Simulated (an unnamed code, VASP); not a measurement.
# TePd: VASP beside the unnamed code, part 2 of 2

Wanted: the spread between two codes on one cell, functional and k mesh.  The cell comes out of the VASP series on this material, whose earlier steps may have relaxed, scaled or displaced it; both programs get it as it stands.

VASP 6.6.1 and the unnamed code.

So far. Step 4 (Comparison): The walks stopped with 0.00 GPa left in the unnamed code and -0.07 GPa in VASP; each walk ends within a tolerance, so the volume difference is uncertain by about these residues over the bulk modulus, most in soft cells.

## 6. VASP: relaxation of cell and atoms, PBEsol, spin-orbit coupling

Level of this step: PBEsol, spin-orbit coupling; plane waves and PAW (Te, Pd) (VASP).

The same cell, functional, mesh and smearing now go to VASP, with its own data sets and cutoff.

File INCAR:

```
SYSTEM = TePd
PREC = Accurate
ENCUT = 450
EDIFF = 1E-06
NELM = 100
ISMEAR = 1
SIGMA = 0.15
LREAL = .FALSE.
ALGO = Normal
GGA = PS
LNONCOLLINEAR = .TRUE.
MAGMOM = 0 0 0 0 0 0 0 0 0 0 0 0
NBANDS = 44
GGA_COMPAT = .FALSE.
LASPH = .TRUE.
LSORBIT = .TRUE.
LMAXMIX = 4
LORBIT = 11
LWAVE = .FALSE.
LCHARG = .FALSE.
KPAR = 4
IBRION = 2
NSW = 50
ISIF = 3
EDIFFG = -0.01
```

File POSCAR:

```
TePd
1.0
    4.1521000000      0.0000000000      0.0000000000
   -2.0760500000      3.5958240791      0.0000000000
    0.0000000000      0.0000000000      5.6719000000
Te Pd
2 2
Direct
    0.6666666667      0.3333333333      0.7500000000
    0.3333333333      0.6666666667      0.2500000000
    0.0000000000      0.0000000000      0.5000000000
    0.0000000000      0.0000000000      0.0000000000
```

File KPOINTS:

```
Automatic mesh
0
Gamma
8 8 6
0 0 0
```

Potentials, in the order of the species: Te and Pd (PBE family, release 64).

Launch:

```sh
$ mpirun -np 4 vasp_ncl
```

Numbers of over 12 decimals in the logs are rounded to 6 here.

What it wrote:

```text
[banner, memory and clock lines left out]
running    4 mpi-ranks, on    1 nodes
[...]
|                                                                             |
|               ----> ADVICE to this user running VASP <----                  |
|                                                                             |
|     You enforced a specific xc type in the INCAR file but a different       |
|     [... a line on the potential file left out ...]
|     I HOPE YOU KNOW WHAT YOU ARE DOING!                                     |
|                                                                             |

 LDA part: xc-table for (Slater+PW92), standard interpolation
 POSCAR, INCAR and KPOINTS ok, starting setup
[...]
entering main loop
       N       E                     dE             d eps       ncg     rms          rms(c)
DAV:   1     0.166458810059E+03    0.16646E+03   -0.12869E+04  3536   0.115E+03
DAV:   2    -0.122154168223E+02   -0.17867E+03   -0.16857E+03  3932   0.252E+02
DAV:   3    -0.209234333890E+02   -0.87080E+01   -0.84609E+01  4120   0.533E+01
DAV:   4    -0.210766696356E+02   -0.15324E+00   -0.15278E+00  4064   0.736E+00
[...]
DAV:  11    -0.207775384714E+02    0.15814E-03   -0.50788E-04  3740   0.129E-01    0.401E-02
DAV:  12    -0.207775386017E+02   -0.13027E-06   -0.21045E-05  3752   0.271E-02    0.138E-02
DAV:  13    -0.207775391842E+02   -0.58252E-06   -0.90397E-07  2908   0.608E-03
   1 F= -.20777539E+02 E0= -.20777152E+02  d E =-.207775E+02  mag=    -0.0000    -0.0000     0.0000
[... from here on, the cycles between the ionic steps are left out ...]
   2 F= -.20778434E+02 E0= -.20778093E+02  d E =-.894790E-03  mag=    -0.0000    -0.0000     0.0000
   3 F= -.20779416E+02 E0= -.20779058E+02  d E =-.187700E-02  mag=     0.0000     0.0000    -0.0000
   4 F= -.20780127E+02 E0= -.20779764E+02  d E =-.710851E-03  mag=     0.0000    -0.0000     0.0000
   5 F= -.20780230E+02 E0= -.20779867E+02  d E =-.813989E-03  mag=     0.0000    -0.0000     0.0000
[...]
reached required accuracy - stopping structural energy minimisation
```

Parts of OUTCAR (step 6):

```text
  Total       -0.0013606     -0.0013606      0.0062019      0.0000000     -0.0000000      0.0000000
  in kB       -0.0259013     -0.0259013      0.1180672      0.0000000     -0.0000000      0.0000000
  external PRESSURE =       0.0220882 kB  Pullay stress =       0.0000000 kB

 POSITION                                       TOTAL-FORCE (eV/Angst)
 -----------------------------------------------------------------------------------
      2.07891      1.20026      4.21604         0.000000      0.000000      0.000000
     -0.00000      2.40052      1.40535        -0.000000      0.000000     -0.000000
     -0.00000     -0.00000      2.81069        -0.000000      0.000000      0.000000
     -0.00000     -0.00000      0.00000        -0.000000     -0.000000      0.000000
 -----------------------------------------------------------------------------------
    total drift:                               -0.000000      0.000000     -0.000000

  FREE ENERGIE OF THE ION-ELECTRON SYSTEM (eV)
  ---------------------------------------------------
  free  energy   TOTEN  =       -20.7802301783 eV

  energy  without entropy=      -20.7791413584  energy(sigma->0) =      -20.77986724

 magnetization (x)
# of ion       s       p       d       tot
------------------------------------------
    1        0.000   0.000   0.000   0.000
    2        0.000   0.000   0.000   0.000
    3       -0.000   0.000   0.000   0.000
    4       -0.000   0.000   0.000  -0.000
--------------------------------------------------
tot         -0.000   0.000   0.000  -0.000

 magnetization (y)
# of ion       s       p       d       tot
------------------------------------------
    1       -0.000   0.000   0.000  -0.000
    2       -0.000   0.000   0.000  -0.000
    3       -0.000   0.000   0.000  -0.000
    4        0.000  -0.000   0.000  -0.000
--------------------------------------------------
tot         -0.000  -0.000   0.000  -0.000

 magnetization (z)
# of ion       s       p       d       tot
------------------------------------------
    1        0.000   0.000   0.000   0.000
    2        0.000   0.000   0.000   0.000
    3        0.000   0.000  -0.000   0.000
    4        0.000   0.000  -0.000   0.000
--------------------------------------------------
tot          0.000   0.000  -0.000   0.000

[... 1 part as in an earlier step ...]

[... 3 further parts left out ...]
[key lines of the parts left out:]
E-fermi :   9.2023
```

## 7. Differences

What differs besides the data sets and the points named for the pairs above, as far as they apply: spin-orbit coupling enters by fully relativistic files in the unnamed code and inside the spheres in VASP; the data sets hold 68 valence electrons in the unnamed code (fully relativistic PAW (standard-fr) files) and 32 in VASP; the unnamed code makes its cores anew for this functional, VASP keeps those of its PBE data sets. Total energies have different zeros and are not compared.

Both answers:

| quantity | unnamed code | VASP | difference |
| --- | --- | --- | --- |
| volume (Å³) | 84.15 | 84.16 | -0.01 % |
| edge a after relaxation, in the typed setting (Å) | 4.157 | 4.158 | -0.02 % |
| edge c after relaxation, in the typed setting (Å) | 5.623 | 5.621 | +0.04 % |

The walks stopped with 0.02 GPa left in the unnamed code and 0.00 GPa in VASP; each walk ends within a tolerance, so the volume difference is uncertain by about these residues over the bulk modulus, most in soft cells.

## 8. Results

* difference in volume (relaxation of cell and atoms, PBE): 0.061 %
* difference in edge c after relaxation, in the typed setting (relaxation of cell and atoms, PBEsol, spin-orbit coupling): 0.036 %

The difference in volume is 0.061 % (relaxation of cell and atoms, PBE), within the 1.2 % picked in this series as the mark of a large difference, as far as the stopping tolerances let one tell. Differences of this kind measure data sets and numerical settings, not the functional's error against experiment.

[Lines on the potential files, build, host, timing and source positions are cut from VASP's logs without a mark.]

[Logs are printed without paths, hosts, clocks, repeated set-up lines and the standing remarks that a program may print on its own settings, such as how far it seeks lower states.]

[Hosts, paths, dates, database ids (printed as entryN), source tags and the programs' standing remarks are cut or masked in the printed files.]
